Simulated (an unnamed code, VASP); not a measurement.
# Cross-check of Sn between VASP and the unnamed code

Wanted: the spread between two codes on one cell, functional and k mesh. Of the first pair: The structure shown is the start of the unnamed-code relaxation below; VASP solves that cell, so the two are compared at the walk's first step.

Calculated with the unnamed code; plane waves, with VASP 6.6.1 beside it; PBEsol.

### 1. The structure

The structure is trigonal, space group R-3m (No. 166). The conventional cell has a = 4.579 Å, b = 4.579 Å, c = 11.329 Å, α = 90.00°, β = 90.00°, γ = 120.00°. Nearest to Sn lie 4 Sn at 2.81 to 2.83 Å.

### 2. The unnamed code: relaxation, PBEsol

The unnamed code runs on its PAW soft_1 files.

The two programs are compared at the cell with which this relaxation starts, whose forces are those of its first step.

input.yaml

```yaml
crystal:
  lattice:
    - [0.0218019153, 3.2593863443, 3.2593863443]
    - [3.2593863443, 0.0218019153, 3.2593863443]
    - [3.2593863443, 3.2593863443, 0.0218019153]
  atoms:
    - { symbol: Sn, position: [0.5, 0.5, 0.5] }
    - { symbol: Sn, position: [0.75, 0.75, 0.75] }
  conventional_axes: [[-1, 1, 0], [0, -1, 1], [1, 1, 1]]
kpoints:
  mp_grid: { grid: [12, 12, 12] }
hamiltonian:
  xc: pbesol
  pseudopotentials: { kind: paw, paw: { folder: soft_1 }, xc_functional: pbe }
scf:
  occupations: { method: methfessel_paxton, width: 0.2 }
output:
  forces: true
  stress: true
  eigenvalues: true
relax:
  adjacent_minimum: "off"
  f_tol: 0.001
  max_steps: 60
  cell: { stress_tol: 0.01, fix: [a, b, gamma] }
```

On the command line:

```
> dft run input.yaml --threads 4 --pin off --max-ram 10240MiB --backend cpu --events-out ev --progress --plain --runs-dir out
```

Numbers of over 12 decimals in the logs are rounded to 6 here.

Log:

```text
Engine: dft, x86_64-unknown-linux-gnu
Pseudopotentials: kind: paw
Pseudopotential: Sn, paw, valence charge 14, recommended cutoff 420 eV (normal), soft_1/Sn.paw
Functional definition: PBEsol
  exchange = pbesol_x
  correlation = pbesol_c
Crystal: 2 atoms, lattice volume = 68.558 Å³
Basis set: ecut = 420 eV, 1363 PW (Γ), exchange–correlation on 64×64×64 points (8 copies of the dense FFT grid, shifted against one another)
Bands: 18, of which v1, the nominal top of the filled ones, is band 14 counted from 1 (13 counted from 0)
Symmetry: 12 space group operations
Space group: R-3m (ITA 166), of the structure as read, at distance tolerance 4.1e-5 Å
k-points: 189 of 1728
Non-local potential: Sn, projectors of the file, l = 0: 2, l = 1: 2, l = 2: 2, l = 3: 1
PAW form: soft (Blöchl's): semilocal exchange-correlation on the pseudo side does not see the compensation charge
PAW frozen core: Sn, regenerated for the run's functional, and the local potential with it (the file was generated under x = pbe(κ = 0.804, μ = 0.219515), c = pbe(β = 0.066725))
PAW one-centre angular grid: Sn, 590 points (default); XC on 64 Gauss nodes
Initial density: superposition of atomic densities (chi_scale 0.1, normalization cell)
Initial wavefunctions: pseudopotential atomic-orbital guess
Functional: x = pbesol(κ = 0.804, μ = 0.123457), c = pbesol(β = 0.046)
SCF iter   1: F=—  HF=-11899.712338 eV  |F-HF|=—  |Δ(HF+E_count)|=         —  Δρ=2.18e-2  dr2=3.41e-1  ethr=3.10e-3  ⟨swp⟩=5.5  Hψ=17996  notcnv=0
preconditioner: auto → Kerker (q_TF=auto, 2.350 Å⁻¹)  [metal: Δε(μ)=0.045 eV  Ē_g=19.940 eV  σ=0.200 eV  W_gap=0.19  n_scr=14 (ndim 8)  ℏωp=23.7 eV  f_vac=0.006  D(μ)=0.17/eV (n_scr^D=0)]
SCF iter   2: F=—  HF=-11899.671118 eV  |F-HF|=—  |Δ(HF+E_count)|=   4.12e-2  S|Δr|=    0.00e0  Δρ=1.42e-2  dr2=1.63e-1  ethr=1.22e-3  ⟨swp⟩=1.0  Hψ=4914  notcnv=0
SCF iter   3: F=—  HF=-11899.639321 eV  |F-HF|=—  |Δ(HF+E_count)|=   3.18e-2  S|Δr|=    0.00e0  Δρ=2.65e-3  dr2=1.33e-2  ethr=5.83e-4  ⟨swp⟩=1.0  Hψ=3402  notcnv=0
SCF iter   4: F=—  HF=-11899.639868 eV  |F-HF|=—  |Δ(HF+E_count)|=   5.48e-4  S|Δr|=    0.00e0  Δρ=1.45e-3  dr2=2.81e-3  ethr=4.75e-5  ⟨swp⟩=2.0  Hψ=4098  notcnv=0
SCF iter   5: F=—  HF=-11899.641014 eV  |F-HF|=—  |Δ(HF+E_count)|=   1.15e-3  S|Δr|=    0.00e0  Δρ=2.93e-4  dr2=7.73e-5  ethr=1.00e-5  ⟨swp⟩=2.0  Hψ=4176  notcnv=0
SCF iter   6: F=—  HF=-11899.641094 eV  |F-HF|=—  |Δ(HF+E_count)|=   8.00e-5  S|Δr|=    0.00e0  Δρ=5.63e-5  dr2=1.49e-6  ethr=2.76e-7  ⟨swp⟩=2.2  Hψ=4609  notcnv=0
SCF iter   7: F=-11899.641101 eV  HF=-11899.641101 eV  |F-HF|=1.37e-7  |Δ(HF+E_count)|=   6.63e-6  S|Δr|=    0.00e0  Δρ=9.65e-6  dr2=4.57e-8  ethr=3.57e-10  ⟨swp⟩=6.1  Hψ=18851  notcnv=0
SCF 1 converged in 7 iterations: F = -11899.641101 eV  dr2 = 4.57e-8
  greatest PAW one-centre occupation: 0.991 electrons in one spin orbital (limit 2), on the Sn atom at site 1 (counted from 0), in its partial waves of l = 2
relax step   1: F+E_penalty+E_count = -11899.64110075 eV  Δ(F+E_penalty+E_count) = +0.000e0 eV  max|allowed force component| = 5.903e-2 eV/Å  Δτ_max = 0.0000 Å  P = +0.881 GPa  Ω = 68.558 Å³  fix = [a, b, gamma]  reactions: a +1.218, b +1.218 GPa  (7 SCF iters, dr2 threshold 1.00e-7 eV, accepted)
[...]
relax step   3: F+E_penalty+E_count = -11899.64243312 eV  Δ(F+E_penalty+E_count) = -1.332e-3 eV  max|allowed force component| = 6.308e-3 eV/Å  Δτ_max = 0.0090 Å  P = +0.690 GPa  Ω = 68.836 Å³  energy of the carried Pulay correction = -1.190e-5 eV  fix = [a, b, gamma]  reactions: a +0.951, b +0.951 GPa  (9 SCF iters, accepted)
[...]
relax step   4: F+E_penalty+E_count = -11899.64253864 eV  Δ(F+E_penalty+E_count) = -1.055e-4 eV  max|allowed force component| = 1.028e-3 eV/Å  Δτ_max = 0.0025 Å  P = +0.562 GPa  Ω = 69.032 Å³  energy of the carried Pulay correction = -2.029e-5 eV  fix = [a, b, gamma]  reactions: a +0.859, b +0.859 GPa  (5 SCF iters, dr2 threshold 7.03e-8 eV, accepted)
[...]
relax step   5: F+E_penalty+E_count = -11899.64254195 eV  Δ(F+E_penalty+E_count) = -3.313e-6 eV  max|allowed force component| = 3.075e-5 eV/Å  Δτ_max = 0.0001 Å  P = +0.577 GPa  Ω = 69.009 Å³  energy of the carried Pulay correction = -1.930e-5 eV  fix = [a, b, gamma]  reactions: a +0.865, b +0.865 GPa  (4 SCF iters, dr2 threshold 2.78e-9 eV, accepted)
[...]
relax step   6: F+E_penalty+E_count = -11899.64256178 eV  Δ(F+E_penalty+E_count) = -1.983e-5 eV  max|allowed force component| = 2.869e-5 eV/Å  Δτ_max = 0.0000 Å  P = +0.577 GPa  Ω = 69.009 Å³  fix = [a, b, gamma]  reactions: a +0.865, b +0.865 GPa  stress off target by 4.82e-4 GPa on what of the cell is left free  SCF on the basis re-selected at this cell (its energy is not comparable with the rows above)  (6 SCF iters)
basis re-selected at this cell: Δ(F+E_penalty+E_count) = -1.983e-5 eV, ΔP = +0.000 GPa vs the last step (what re-selecting the basis moved, of the pressure what is left beyond the Pulay correction that the steps carried, after the strain that the cell walked since its last selection, with what the two solves' SCF thresholds leave and, on support functions, any second-order correction that the steps lacked; it is no m [...]
SCF converged after 6 iterations
Stability not checked: this state was not tested for a lower state beside it, because cold or Methfessel-Paxton smearing, or corrected tetrahedra, fill the levels in a way that the test cannot read (fill_not_monotonic; see scf.lower_state_search)
Free energy (F): -11899.642562 eV
Harris-Foulkes:  -11899.642562 eV  (|F-HF|=3.64e-12)
Internal energy: -11899.642307 eV  (E = F + TS)
E sigma→0 (E₀):  -11899.642498 eV
Entropy (-TS):   -0.000255 eV (-0.127 meV/atom)
Fermi energy:    7.594120 eV
--- Per-component energies (eV) ---
  E_band       = -252.765374
  E_kinetic    = 337.113107
  E_local      = -2634.129044  (includes V_loc(G=0)·N_el)
  E_nonlocal   = 293.867021
  E_hartree    = 1279.762645
  E_xc         = -249.076249
  E_vxc        = -160.459982  (∫ρ·V_xc dr)
  E_paw        = -8592.681132  (= ΣΔE_a)
  E_vpaw       = -648.682343  (= ΣTr[D̂ρ^β])
  E_aug_tail   = 0.000576  (compensation charges beyond the density's cutoff)
  E_ewald      = -2335.068909
  E_core_change = 0.569679  (= ΣΔE_core)
  E_smearing   = -0.000255  (= −TS)
  E_closure    = -0.000000  (closes the sum)
  Σ components = -11899.642562   (vs F -11899.642562, Δ=0.00e0)
--- Forces (eV/Å), atoms counted from 1 ---
  atom   1  Sn    -0.00002869    -0.00002869    -0.00002869
  atom   2  Sn     0.00002869     0.00002869     0.00002869
  max |Σ_I F_I| component: 9.25e-18 eV/Å
--- Stress (GPa, compression-positive) ---
        0.576835      -0.288659      -0.288659
       -0.288659       0.576835      -0.288659
       -0.288659      -0.288659       0.576835
  P = ⅓ Tr σ = 0.5768 GPa (5.768 kbar)
--- Band table (eV; the first three rows and the last of 189) ---
  k-point 0: bands = [... 10 lower, -2.9619, 6.8296, 7.5894, 7.7393, 7.7393, 9.6967, 9.7823, 9.7823]
  k-point 1: bands = [... 10 lower, -2.8945, 6.0169, 7.4700, 7.5947, 8.0642, 9.8847, 9.9629, 10.0563]
  k-point 2: bands = [... 10 lower, -2.6952, 4.7896, 7.1753, 7.2875, 8.0620, 10.2602, 10.3389, 10.9161]
  k-point 188: bands = [... 10 lower, -1.4083, 1.2882, 6.5701, 6.5701, 7.6661, 10.8686, 10.8686, 13.2051]
--- Relaxed structure (5 steps of the walk, 4 accepted, 1 SCFs on fresh bases) ---
  F+E_penalty+E_count = -11899.64256178 eV   max|allowed force component| = 2.869e-5 eV/Å   (the final SCF, on the basis selected at the relaxed cell)
  cell:  # Å, volume = 69.0089 Å³
    - [0.036142, 3.273726, 3.273726]
    - [3.273726, 0.036142, 3.273726]
    - [3.273726, 3.273726, 0.036142]
  atoms:
    - { symbol: Sn, position: [0.500999, 0.500999, 0.500999] }
    - { symbol: Sn, position: [0.749001, 0.749001, 0.749001] }
```

It took 36 s on 4 threads of AMD EPYC (Zen 3), shared host; peak memory 0.54 GiB.

### 3. VASP: single point, PBEsol, start cell, pair 1

The same cell, functional, mesh and smearing now go to VASP, with its own data sets.

Lines of VASP's logs that name or quote its potential files are left out.

INCAR

```
SYSTEM = Sn
PREC = Accurate
ENCUT = 400
EDIFF = 1E-06
NELM = 120
ISMEAR = 1
SIGMA = 0.2
LREAL = .FALSE.
ALGO = Normal
GGA = PS
NBANDS = 20
LORBIT = 11
LWAVE = .FALSE.
LCHARG = .FALSE.
ISIF = 2
LASPH = .TRUE.
GGA_COMPAT = .FALSE.
KPAR = 2
```

POSCAR

```
Sn
1.0
    0.0218020000      3.2593860000      3.2593860000
    3.2593860000      0.0218020000      3.2593860000
    3.2593860000      3.2593860000      0.0218020000
Sn
2
Direct
    0.5000000000      0.5000000000      0.5000000000
    0.7500000764      0.7500000764      0.7500000764
```

KPOINTS

```
Automatic mesh
0
Gamma
12 12 12
0 0 0
```

PAW data sets: Sn_d (PBE family, release 64).

On the command line:

```
> mpirun -np 2 vasp_std
```

Log:

```text
[banner, memory and clock lines left out]
running    2 mpi-ranks, on    1 nodes
 distrk:  each k-point on    1 cores,    2 groups
 distr:  one band on    1 cores,    1 groups

 POSCAR found type information on POSCAR Sn
 POSCAR found :  1 types and       2 ions
|                                                                             |
|               ----> ADVICE to this user running VASP <----                  |
|                                                                             |
|     You enforced a specific xc type in the INCAR file but a different       |
|     [... a line on the potential file left out ...]
|     I HOPE YOU KNOW WHAT YOU ARE DOING!                                     |
|                                                                             |

 LDA part: xc-table for (Slater+PW92), standard interpolation
 POSCAR, INCAR and KPOINTS ok, starting setup
 FFT: planning ... GRIDC
 FFT: planning ... GRID_SOFT
 FFT: planning ... GRID
 WAVECAR not read
 entering main loop
       N       E                     dE             d eps       ncg     rms          rms(c)
DAV:   1     0.206837632584E+03    0.20684E+03   -0.13283E+04  7620   0.176E+03
DAV:   2     0.128731800962E+02   -0.19396E+03   -0.19058E+03  7592   0.403E+02
DAV:   3    -0.791062519957E+01   -0.20784E+02   -0.20683E+02  8708   0.134E+02
DAV:   4    -0.854321162208E+01   -0.63259E+00   -0.63235E+00  8512   0.269E+01
DAV:   5    -0.856419201804E+01   -0.20980E-01   -0.20980E-01 10156   0.466E+00    0.327E+00
DAV:   6    -0.849304559401E+01    0.71146E-01   -0.43729E-02 10156   0.274E+00    0.185E+00
DAV:   7    -0.845889831535E+01    0.34147E-01   -0.54740E-02  8644   0.265E+00    0.166E-01
DAV:   8    -0.845985247282E+01   -0.95416E-03   -0.72332E-03  8296   0.104E+00    0.530E-02
DAV:   9    -0.846009725767E+01   -0.24478E-03   -0.34872E-04  9504   0.149E-01    0.116E-02
DAV:  10    -0.846011049730E+01   -0.13240E-04   -0.20329E-05  8800   0.366E-02    0.512E-03
DAV:  11    -0.846011201301E+01   -0.15157E-05   -0.24866E-06  6736   0.123E-02    0.897E-04
DAV:  12    -0.846011191722E+01    0.95790E-07   -0.27354E-07  5336   0.696E-03
   1 F= -.84601119E+01 E0= -.84599459E+01  d E =-.497949E-03
```

Parts of OUTCAR (step 3):

```text
ion  position               nearest neighbor table
   1  0.500  0.500  0.500-   2 2.81   2 2.81   2 2.81   2 2.83
   2  0.750  0.750  0.750-   1 2.81   1 2.81   1 2.81   1 2.83

  LATTYP: Found a trigonal (rhomboedric) cell.
 ALAT       =     4.6095194458
 COS(alpha) =     0.5066776549

 Subroutine GETGRP returns: Found 12 space group operations
 (whereof  6 operations were pure point group operations)

The static configuration has the point symmetry C_3v.
 The point group associated with its full space group is D_3d.

 Found    189 irreducible k-points:

   k-points           NKPTS =    189   k-points in BZ     NKDIM =    189   number of bands    NBANDS=     20

   dimension x,y,z NGX =    30 NGY =   30 NGZ =   30
   dimension x,y,z NGXF=    60 NGYF=   60 NGZF=   60

   ENCUT  =  400.0 eV  29.40 Ry    5.42 a.u.   7.52  7.52  7.52*2*pi/ulx,y,z

   NELECT =      28.0000    total number of electrons

 k-points in reciprocal lattice and weights: Automatic mesh
   0.00000000  0.00000000  0.00000000       0.001
   0.08333333 -0.00000000 -0.00000000       0.003
   0.16666667  0.00000000  0.00000000       0.003
   0.25000000  0.00000000 -0.00000000       0.003
   0.33333333  0.00000000  0.00000000       0.003
   0.41666667 -0.00000000 -0.00000000       0.003
   0.50000000  0.00000000 -0.00000000       0.002
   0.08333333  0.08333333 -0.00000000       0.003
   0.16666667  0.08333333  0.00000000       0.007
[...]
-0.41666667  0.50000000  0.41666667       0.003
   0.50000000  0.50000000  0.50000000       0.001

 average (electrostatic) potential at core
       1-101.3495       2-101.3495

 E-fermi :   5.4468

 k-point     1 :       0.0000    0.0000    0.0000
  band No.  band energies     occupation
    ...
      8     -15.7663      2.00000
      9     -15.7623      2.00000
     10     -15.7623      2.00000
     11      -5.1568      2.00000
     12       4.7335      2.00001
     13       5.5294      0.36249
     14       5.5431      0.28052
     15       5.5431      0.28052
     16       7.5242     -0.00000
     17       7.6432     -0.00000
    ...

 k-point     2 :       0.0833   -0.0000   -0.0000
  band No.  band energies     occupation
    ...
     10     -15.7474      2.00000
     11      -5.0890      2.00000
     12       3.8761      2.00000
     13       5.3870      1.48211
     14       5.3998      1.38628
     15       5.9359     -0.00294
     16       7.7226     -0.00000
     17       7.8259     -0.00000
     18       7.9067     -0.00000
     19      10.6961      0.00000
    ...

 k-point     3 :       0.1667    0.0000    0.0000
  band No.  band energies     occupation
    ...
     10     -15.7335      2.00000
     11      -4.8885      2.00000
     12       2.6268      2.00000
     13       5.0831      2.02746
     14       5.0937      2.03158
     15       5.9497     -0.00217
     16       8.1085     -0.00000
     17       8.2111     -0.00000
     18       8.7685     -0.00000
     19      11.4709      0.00000
    ...

  Total        0.3468886      0.3468886      0.3468886     -0.1449536     -0.1449536     -0.1449536
  in kB        8.1066726      8.1066726      8.1066726     -3.3875182     -3.3875182     -3.3875182
  external PRESSURE =       8.1066726 kB  Pullay stress =       0.0000000 kB

  energy-cutoff  :      400.00
  volume of cell :       68.56
      direct lattice vectors                 reciprocal lattice vectors
     0.021802000  3.259386000  3.259386000    -0.154950937  0.153921358  0.153921358
     3.259386000  0.021802000  3.259386000     0.153921358 -0.154950937  0.153921358
     3.259386000  3.259386000  0.021802000     0.153921358  0.153921358 -0.154950937

 POSITION                                       TOTAL-FORCE (eV/Angst)
 -----------------------------------------------------------------------------------
      3.27029      3.27029      3.27029         0.058850      0.058850      0.058850
      4.90543      4.90543      4.90543        -0.058850     -0.058850     -0.058850
 -----------------------------------------------------------------------------------
    total drift:                               -0.000000     -0.000000     -0.000000

  FREE ENERGIE OF THE ION-ELECTRON SYSTEM (eV)
  ---------------------------------------------------
  free  energy   TOTEN  =        -8.4601119172 eV

  energy  without entropy=       -8.4596139679  energy(sigma->0) =       -8.45994593

 total charge
# of ion       s       p       d       tot
------------------------------------------
    1        1.163   1.209   9.970  12.342
    2        1.163   1.209   9.970  12.342
--------------------------------------------------
tot          2.327   2.418  19.940  24.685

[... 3 further parts left out ...]
```

The run ends at a pressure of 0.81 GPa, with forces up to 0.10 eV/Å.

### 4. Differences

Known differences besides the potentials themselves: the cutoff is 420 eV in the unnamed code and 400 eV in VASP; the unnamed code makes its cores anew for this functional, VASP keeps those of its PBE data sets. Total energies have different zeros and are not compared.

Forces (eV/Å; atoms numbered as in POSCAR):

```tsv
atom	unnamed code x, y, z	VASP x, y, z
Sn1	0.059, 0.059, 0.059	0.059, 0.059, 0.059
Sn2	-0.059, -0.059, -0.059	-0.059, -0.059, -0.059
```

The forces differ by 0.2 meV/Å r.m.s., which is 0.3 % of the r.m.s. force of 0.059 eV/Å (both taken over all components).

### 5. The unnamed code: relaxation, PBEsol

This run makes the geometry at which the two programs are then compared. The cell compared in this pair holds 69.01 Å³, against 68.56 Å³ for the pair before.

The structure compared here is the end of the unnamed-code relaxation.

This is the run of step 2 again, met here at its other cell.

### 6. VASP: single point, PBEsol, cell relaxed in part, pair 2

The same cell, functional, mesh and smearing now go to VASP, with its own data sets.

INCAR: that of step 3 with these lines changed.

```diff
@@ -2,3 +2,3 @@
 PREC = Accurate
-ENCUT = 400
+ENCUT = 500
 EDIFF = 1E-06
```

POSCAR

```
Sn
1.0
    0.0361420370      3.2737264660      3.2737264660
    3.2737264660      0.0361420370      3.2737264660
    3.2737264660      3.2737264660      0.0361420370
Sn
2
Direct
    0.5009987628      0.5009987628      0.5009987628
    0.7490012372      0.7490012372      0.7490012372
```

KPOINTS is that of step 3.

On the command line:

```
> mpirun -np 2 vasp_std
```

Log:

```text
[banner, memory and clock lines left out]
running    2 mpi-ranks, on    1 nodes
[...]
[... a notice as in an earlier step ...]

 LDA part: xc-table for (Slater+PW92), standard interpolation
 POSCAR, INCAR and KPOINTS ok, starting setup
[...]
entering main loop
       N       E                     dE             d eps       ncg     rms          rms(c)
DAV:   1     0.220794621655E+03    0.22079E+03   -0.14789E+04  7600   0.199E+03
DAV:   2     0.146337639517E+02   -0.20616E+03   -0.20237E+03  7584   0.438E+02
DAV:   3    -0.782874999416E+01   -0.22463E+02   -0.22326E+02  8604   0.142E+02
DAV:   4    -0.853921870750E+01   -0.71047E+00   -0.71006E+00  8568   0.285E+01
[...]
DAV:  10    -0.846174426845E+01   -0.10290E-04   -0.20839E-05  9268   0.433E-02    0.530E-03
DAV:  11    -0.846174598025E+01   -0.17118E-05   -0.32186E-06  6596   0.117E-02    0.841E-04
DAV:  12    -0.846174590981E+01    0.70434E-07   -0.28701E-07  5336   0.688E-03
   1 F= -.84617459E+01 E0= -.84616611E+01  d E =-.254456E-03
```

(Continued in part 2 of 2.)

[Lines on the potential files, build, host, timing and source positions are cut from VASP's logs without a mark.]

[Logs are printed without paths, hosts, clocks, repeated set-up lines and the standing remarks that a program may print on its own settings, such as how far it seeks lower states.]

[Hosts, paths, dates, database ids (printed as entryN), source tags and the programs' standing remarks are cut or masked in the printed files.]

[VASP runs that did not converge can be left out without a line of their own.]
